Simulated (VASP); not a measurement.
# Ga26P27 (a cell with a defect) in VASP: a series of runs, part 2 of 2

VASP 6.6.1. Earlier steps stand in the parts before.

### Step 3. Single point, PBE

The input, INCAR:

```
SYSTEM = Ga26P27
PREC = Accurate
ENCUT = 400
EDIFF = 1E-6
ISMEAR = -1
SIGMA = 0.01
LREAL = Auto
LASPH = .TRUE.
NELM = 120
ALGO = Normal
ISIF = 2
LWAVE = .FALSE.
LCHARG = .TRUE.
GGA = PE
LELF = .TRUE.
LVHAR = .TRUE.
NELECT = 476.0
NBANDS = 268
GGA_COMPAT = .FALSE.
```

The input, KPOINTS:

```
Automatic mesh
0
Gamma
  1 1 1
  0.25 0.25 0.25
```

The input, POSCAR:

```
Ga26P27
1.0
    0.0000000000      8.1774375000      8.1774375000
    8.1774375000      0.0000000000      8.1774375000
    8.1774375000      8.1774375000      0.0000000000
Ga P
26 27
Direct
   -0.0110705218     -0.0012180466     -0.0032689336
   -0.0078781403     -0.0011174650      0.3477509917
   -0.2820949105      0.2791921675      0.6699475844
   -0.0000747789      0.3362902498     -0.0026176293
    0.0050565351      0.3398177608      0.3322304206
    0.0034563395      0.3381741530      0.6563409381
   -0.0045786960      0.6833688426     -0.0091208279
   -0.0028648339      0.6730686722      0.3320859377
   -0.0023371625      0.6830689932      0.6608622811
    0.3284406026     -0.0026696016      0.0012414036
    0.3239473857     -0.0024811562      0.3482995131
    0.3259105313     -0.0049795550      0.6608896736
    0.3411273397      0.3341790750     -0.0082135143
    0.3354148534      0.3345596955      0.3317456110
    0.3423725342      0.3327328396      0.6635391588
    0.3308667293      0.6683443316     -0.0025505545
    0.3321094781      0.6683867043      0.3355687524
    0.3498522612      0.6673566139      0.6577617989
    0.6662288767     -0.0147357898      0.0148248152
    0.6647224146     -0.0031212712      0.3369052958
    0.6759807091     -0.0134322029      0.6640196272
    0.6701423276      0.3302287544     -0.0022745512
    0.6723394095      0.3301176561      0.3353372618
    0.6653731074      0.6651970131      0.0003026621
    0.6682268743      0.6585573415      0.3432037848
    0.6678160487      0.6604932169      0.6620125192
    0.2570908674      0.2514626984      0.2429089186
    0.2566638999      0.2491440626      0.5819514976
    0.2521113735      0.2496228189      0.9145710988
    0.2497532387      0.5862689259      0.2489066410
    0.2527238515      0.5836146715      0.5852418316
    0.2512110915      0.5851631394      0.9107537661
    0.2452991539      0.9192073311      0.2524016234
    0.2302359388      0.9106110563      0.5939558694
    0.2427824731      0.9188080618      0.9147225521
    0.5866994398      0.2494215333      0.2498595679
    0.5944220301      0.2392034179      0.5860103486
    0.5929423490      0.2367577863      0.9178288431
    0.5839527969      0.5815050864      0.2522684521
    0.6010571771      0.5495115677      0.5914533129
    0.5827990737      0.5813943549      0.9154102370
    0.5744136840      0.9099074129      0.2640000611
    0.5778821299      0.9117451524      0.5870312063
    0.5789076957      0.9147479880      0.9190169292
    0.9222792592      0.2526499285      0.2484221983
    0.9631738549      0.2187009072      0.5740008407
    0.9201472955      0.2521815667      0.9106869970
    0.9184910921      0.5902879111      0.2431759949
    0.9189804263      0.5888344607      0.5824287865
    0.9166163606      0.5869350882      0.9139116013
    0.9149418140      0.9234640436      0.2490230589
    0.9211844786      0.9292372458      0.5947400393
    0.9083476945      0.9288546076      0.9001813221
```

Potentials or basis: VASP PAW PBE potentials, release 64 (Ga_d, P).

Command:

```bash
$ cat potpaw_PBE.64/Ga_d/POTCAR potpaw_PBE.64/P/POTCAR > POTCAR
$ mpirun -np 1 vasp_std > vasp.out
```

OUTCAR:

```text
SYSTEM = Ga26P27
   PREC = Accurate
   ENCUT = 400
   EDIFF = 1E-6
   ISMEAR = -1
   LREAL = Auto
   LASPH = .TRUE.
   NELM = 120
   ISIF = 2
   GGA = PE
   NELECT = 476.0

 ion  position               nearest neighbor table
   1  0.989  0.999  0.997-  53 2.34  51 2.39  35 2.40  47 2.40
   2  0.992  0.999  0.348-  52 2.34  51 2.38  33 2.39  45 2.40
   3  0.718  0.279  0.670-  46 2.33  37 2.39  38 2.39  40 2.57
   4  1.000  0.336  0.997-  47 2.37  50 2.37  45 2.37  29 2.38
   5  0.005  0.340  0.332-  46 2.33  48 2.37  27 2.38  45 2.40
   6  0.003  0.338  0.656-  46 2.33  49 2.37  28 2.39  47 2.40
[... 33 lines left out ...]
  40  0.601  0.550  0.591-  25 2.36  26 2.36  18 2.40   3 2.57
  41  0.583  0.581  0.915-  22 2.37  24 2.37  16 2.38  26 2.39
  42  0.574  0.910  0.264-  19 2.35  20 2.36  11 2.37  25 2.38
  43  0.578  0.912  0.587-  20 2.36  21 2.36  26 2.37  12 2.38
  44  0.579  0.915  0.919-  24 2.36  10 2.37  19 2.40  21 2.41
  45  0.922  0.253  0.248-  23 2.36   4 2.37   5 2.40   2 2.40
  46  0.963  0.219  0.574-   3 2.33   5 2.33   6 2.33
  47  0.920  0.252  0.911-  22 2.36   4 2.37   1 2.40   6 2.40
  48  0.918  0.590  0.243-   8 2.36   5 2.37  25 2.37   7 2.38
  49  0.919  0.589  0.582-   8 2.36   6 2.37   9 2.38  26 2.38
  50  0.917  0.587  0.914-   4 2.37  24 2.37   7 2.38   9 2.39
  51  0.915  0.923  0.249-   8 2.36  20 2.36   2 2.38   1 2.39
  52  0.921  0.929  0.595-   9 2.34   2 2.34  21 2.35
  53  0.908  0.929  0.900-  19 2.31   7 2.32   1 2.34

  LATTYP: Found a face centered cubic cell.
 ALAT       =    16.3548750000

  Lattice vectors:

 A1 = (   0.0000000000,   8.1774375000,   8.1774375000)
 A2 = (   8.1774375000,   0.0000000000,   8.1774375000)
 A3 = (   8.1774375000,   8.1774375000,   0.0000000000)

Analysis of symmetry for initial positions (statically):
=====================================================================
 Subroutine PRICEL returns:
 Original cell was already a primitive cell.

 Routine SETGRP: Setting up the symmetry group for a
 face centered cubic supercell.

 Subroutine GETGRP returns: Found  1 space group operations
 (whereof  1 operations were pure point group operations)
[... 222 lines left out ...]
   GGA     = PE    functional components
   LHFCALC =     F    Hartree Fock is set to
   AEXX    =    0.0000 exact exchange contribution
   IVDW    =     0    specifies the selected vdW correction
   LEPSILON=     F    determine dielectric tensor
   LRPA    =     F    only Hartree local field effects (RPA)
 non-spin polarized calculation
  energy-cutoff  :      400.00
  volume of cell :     1093.66
 maximum number of plane-waves:     19855
 NGX is ok and might be reduce to    80
   NGX = 37   NGY = 37   NGZ = 37

 number of electron     476.0000003 magnetization

 Free energy of the ion-electron system (eV)
  ---------------------------------------------------
  ext. energy  EPLUGINS =         0.00000000
  ---------------------------------------------------
  free energy    TOTEN  =      -218.72513161 eV

  energy without entropy =     -218.72513161  energy(sigma->0) =     -218.72513161

 E-fermi :   5.1877     XC(G=0):  -9.7877

 val. band max:        4.8972622459   @ k =   0.0000   0.0000  -0.2500
 cond. band min:       6.1736456765   @ k =   0.0000   0.2500   0.0000
 fundamental gap:      1.2763834306
 Fermi energy:         5.1877257936

 k-point     1 :       0.2500    0.2500    0.2500
  band No.  band energies     occupation
      1     -10.3139      2.00000
      2     -10.3015      2.00000
      3     -10.3000      2.00000
      4     -10.2970      2.00000
      5     -10.2837      2.00000
      6     -10.2744      2.00000
[... 1001 lines left out ...]
    249       6.7672      0.00000
    250       6.7903      0.00000
 [bands above 250 left out]

------------------------ aborting loop because EDIFF is reached ----------------------------------------

  FORCE on cell =-STRESS in cart. coord.  units (eV):
  Direction    XX          YY          ZZ          XY          YZ          ZX
  --------------------------------------------------------------------------------------
  -------------------------------------------------------------------------------------
  Total       41.4639993     40.8715107     42.6035338      1.0688467      0.0204179     -0.2798943
  in kB       60.7435367     59.8755584     62.4129212      1.5658290      0.0299117     -0.4100369
  external PRESSURE =      61.0106721 kB  Pullay stress =       0.0000000 kB

 VOLUME and BASIS-vectors are now :
 -----------------------------------------------------------------------------
  energy-cutoff  :      400.00
  volume of cell :     1093.66
      direct lattice vectors                 reciprocal lattice vectors
     0.000000000  8.177437500  8.177437500    -0.061143849  0.061143849  0.061143849
     8.177437500  0.000000000  8.177437500     0.061143849 -0.061143849  0.061143849
     8.177437500  8.177437500  0.000000000     0.061143849  0.061143849 -0.061143849

 POSITION                                       TOTAL-FORCE (eV/Angst)
 -----------------------------------------------------------------------------------
     16.31818     16.23761     16.25439        -0.015005      0.017845     -0.028970
     11.01201     10.95673     16.28131         0.040452      0.066045      0.009057
      7.76153     11.34908      8.15370         0.607677     -0.646441      0.386430
     10.90602     16.33286     10.92682         0.019339      0.033047      0.018140
      5.49563      2.75814      2.82019         0.055959      0.009419     -0.071009
      8.13259      5.39545      2.79366        -0.062890      0.023989     -0.032966
[... 45 lines left out ...]
     12.46223     12.39638     15.13171        -0.147435     -0.169637     -0.139538
     14.95683     14.78913     15.02361        -0.090761      0.166098      0.220650
 -----------------------------------------------------------------------------------
    total drift:                                0.001605     -0.006205     -0.004678

  FREE ENERGIE OF THE ION-ELECTRON SYSTEM (eV)
  ---------------------------------------------------
  free  energy   TOTEN  =      -218.7251316113 eV

  energy  without entropy=     -218.7251316113  energy(sigma->0) =     -218.72513161
```

Run time: 24 min. Hardware: 1 thread of AMD EPYC 9R45 (Zen 5), shared host; peak memory 1.2 GiB.

Results:

| Item | Value |
| --- | --- |
| Free energy | -218.7251 eV |
| Largest force | 0.968 eV/Å |

Forces in eV/Å, atoms in the order of the input:
```
Ga  -0.015  0.018 -0.029
Ga   0.040  0.066  0.009
Ga   0.608 -0.646  0.386
Ga   0.019  0.033  0.018
Ga   0.056  0.009 -0.071
Ga  -0.063  0.024 -0.033
Ga   0.023  0.085 -0.012
Ga  -0.012  0.016  0.006
Ga   0.021  0.035  0.035
Ga   0.029  0.030  0.044
Ga  -0.030  0.046  0.019
Ga  -0.009  0.022 -0.003
Ga   0.054  0.040 -0.005
Ga   0.001  0.013  0.015
Ga   0.016 -0.024 -0.018
Ga  -0.010  0.023  0.017
Ga   0.005  0.024  0.029
Ga  -0.043 -0.014 -0.031
Ga  -0.063  0.059  0.064
Ga   0.001  0.022 -0.007
Ga   0.013  0.126  0.111
Ga   0.010  0.044  0.010
Ga   0.003 -0.005  0.033
Ga   0.010  0.050  0.046
Ga  -0.016  0.001  0.038
Ga  -0.003  0.095  0.027
P   -0.033  0.057 -0.076
P   -0.032 -0.011 -0.057
P   -0.027  0.000 -0.033
P   -0.030 -0.014 -0.037
P   -0.069 -0.020 -0.047
P    0.020  0.028 -0.065
P   -0.042 -0.025 -0.012
P    0.172  0.064  0.122
P   -0.007  0.000  0.000
P   -0.044 -0.027 -0.035
P   -0.109 -0.040 -0.096
P    0.068 -0.041 -0.014
P   -0.040 -0.030 -0.019
P    0.048  0.021  0.032
P    0.000 -0.016 -0.010
P   -0.091 -0.035  0.091
P   -0.045  0.003 -0.011
P   -0.020 -0.005  0.001
P   -0.044 -0.025 -0.055
P    0.179 -0.040 -0.256
P   -0.027 -0.003 -0.037
P   -0.070  0.065 -0.036
P   -0.071 -0.041 -0.061
P   -0.024 -0.008 -0.029
P   -0.070 -0.046 -0.043
P   -0.147 -0.170 -0.140
P   -0.091  0.166  0.221
```

Levels at points of the mesh, in eV from the Fermi level:
| k point | band 236 | band 237 | band 238 | band 239 | band 240 | band 241 |
| --- | --- | --- | --- | --- | --- | --- |
| (0.25, 0.25, 0.25) | -0.87 | -0.39 | -0.30 | 1.00 | 1.15 | 1.18 |

Caveat: the k points lie up to 0.67 Å⁻¹ apart; the cell carries a net charge on a neutralising background, which shifts energy and pressure; the cell is charged against a uniform background, so pressure and absolute levels hang on convention.

### Step 4. Single point, PBE

Changes to INCAR since step 3:

```diff
@@ -12,6 +12,4 @@
 LWAVE = .FALSE.
-LCHARG = .TRUE.
+LCHARG = .FALSE.
 GGA = PE
-LELF = .TRUE.
-LVHAR = .TRUE.
 NELECT = 476.0
```

KPOINTS is that of step 3.

The input, POSCAR:

```
Ga26P27
1.0
    0.0000000000      8.1774375000      8.1774375000
    8.1774375000      0.0000000000      8.1774375000
    8.1774375000      8.1774375000      0.0000000000
Ga P
26 27
Direct
   -0.0055986365      0.0039181590     -0.0011411276
   -0.0049164546      0.0048006481      0.3353334098
   -0.0280743815      0.0172114431      0.6725354367
    0.0024014858      0.3335451968     -0.0024398841
    0.0062343491      0.3385538563      0.3261492368
    0.0061739390      0.3375727421      0.6627661783
    0.0009366626      0.6713982834     -0.0052953630
   -0.0009571458      0.6696592912      0.3321353419
    0.0016061878      0.6702371617      0.6642014078
    0.3295227875      0.0009862503      0.0004950206
    0.3216536965      0.0042631937      0.3433979165
    0.3247125398      0.0030982199      0.6633193467
    0.3518468958      0.3288356530     -0.0094118726
    0.3349373199      0.3323863986      0.3341472191
    0.3552087680      0.3286312491      0.6607113170
    0.3327928217      0.6659353251     -0.0020993740
    0.3332889429      0.6666554773      0.3357920498
    0.3482649669      0.6672987718      0.6589609520
    0.6488396273      0.0063242917      0.0108208103
    0.6590791431      0.0016587715      0.3370947806
    0.6519746559      0.0118774372      0.6643489479
    0.6609237918      0.3256989735     -0.0028504039
    0.6625135930      0.3276228647      0.3486493782
    0.6624516543      0.6643597093      0.0007213751
    0.6610333616      0.6624082422      0.3460882459
    0.6601697659      0.6616764726      0.6604831893
    0.2552722048      0.2551193451      0.2402961197
    0.2563643562      0.2542525700      0.5848026964
    0.2532288996      0.2514987733      0.9139252364
    0.2502096775      0.5851723110      0.2492564449
    0.2530529276      0.5826135021      0.5854866515
    0.2531059394      0.5822781281      0.9118061740
    0.2458876635      0.9186254251      0.2524894871
    0.2317679591      0.9156770688      0.5934223282
    0.2452838680      0.9176691965      0.9167506936
    0.5856313790      0.2518261986      0.2496879982
    0.6013104350      0.2560287988      0.5948688082
    0.5967107055      0.2482576602      0.8924571420
    0.5839256491      0.5811071622      0.2516661852
    0.5929347060      0.5532849991      0.5902091578
    0.5832701870      0.5794071187      0.9143284189
    0.5727368139      0.9138168895      0.2609631073
    0.5761133607      0.9142092495      0.5872706456
    0.5792600677      0.9147786211      0.9187228884
    0.9162005213      0.2549505881      0.2484057506
    0.9535745152      0.2479610514      0.5656284135
    0.9147382050      0.2539453833      0.9144862923
    0.9144363378      0.5906380819      0.2456016325
    0.9143665727      0.5889848134      0.5822728086
    0.9153270202      0.5853938352      0.9153866966
    0.9118396808      0.9210711791      0.2507789268
    0.9054833498      0.9208545464      0.5857951834
    0.9016213820      0.9218367612      0.9233186435
```

Command:

```bash
$ cat potpaw_PBE.64/Ga_d/POTCAR potpaw_PBE.64/P/POTCAR > POTCAR
$ mpirun -np 1 vasp_std > vasp.out
```

Wall time 37 min (1 thread of AMD EPYC 7R13 (Zen 3), shared host); peak memory 1.2 GiB.

The run converged. Its results:

```yaml
Free_energy: -218.6362 eV
Largest_force: 0.727 eV/Å
```

Forces in eV/Å, atoms in the order of the input:
```
Ga   0.025  0.022 -0.005
Ga  -0.006  0.009  0.020
Ga  -0.425  0.482  0.269
Ga   0.040  0.017 -0.005
Ga   0.034  0.074 -0.026
Ga  -0.105  0.011 -0.033
Ga   0.043  0.070  0.003
Ga   0.002  0.003 -0.005
Ga  -0.007 -0.004 -0.002
Ga   0.047  0.018  0.026
Ga  -0.020 -0.006  0.042
Ga   0.056  0.031  0.014
Ga   0.036  0.031 -0.050
Ga   0.012 -0.013  0.000
Ga   0.052  0.023  0.039
Ga   0.009  0.005  0.017
Ga   0.025  0.008  0.027
Ga  -0.021 -0.065 -0.024
Ga   0.006 -0.010  0.073
Ga   0.007  0.009  0.001
Ga   0.077  0.059  0.125
Ga  -0.001  0.008  0.011
Ga   0.053  0.048  0.038
Ga   0.012  0.046  0.044
Ga   0.035 -0.012  0.018
Ga  -0.014  0.026  0.007
P   -0.021  0.023 -0.024
P   -0.076 -0.034 -0.064
P   -0.031 -0.009 -0.012
P   -0.020 -0.016 -0.042
P   -0.029 -0.037 -0.030
P    0.065 -0.023 -0.045
P   -0.034 -0.023 -0.021
P    0.020  0.028  0.076
P   -0.027 -0.021  0.007
P   -0.041 -0.076 -0.084
P   -0.180 -0.163 -0.154
P    0.123 -0.003  0.184
P   -0.020 -0.031 -0.011
P    0.144  0.122  0.087
P   -0.003 -0.009 -0.003
P   -0.059 -0.051  0.079
P    0.010 -0.057 -0.013
P    0.001 -0.027  0.003
P   -0.006 -0.038 -0.053
P    0.478 -0.439 -0.328
P    0.008 -0.024 -0.025
P   -0.053  0.051 -0.087
P   -0.024 -0.015 -0.082
P   -0.021 -0.022 -0.041
P   -0.035 -0.021 -0.016
P    0.007 -0.015 -0.003
P   -0.145  0.039  0.077
```

Levels at points of the mesh, in eV from the Fermi level:
```csv
k point,band 236,band 237,band 238,band 239,band 240,band 241
"(0.25, 0.25, 0.25)",-1.11,-0.64,-0.27,0.75,0.90,0.92
```

Caveat: the k points lie up to 0.67 Å⁻¹ apart; the cell carries a net charge on a neutralising background, which shifts energy and pressure; the cell is charged against a uniform background, so pressure and absolute levels hang on convention.
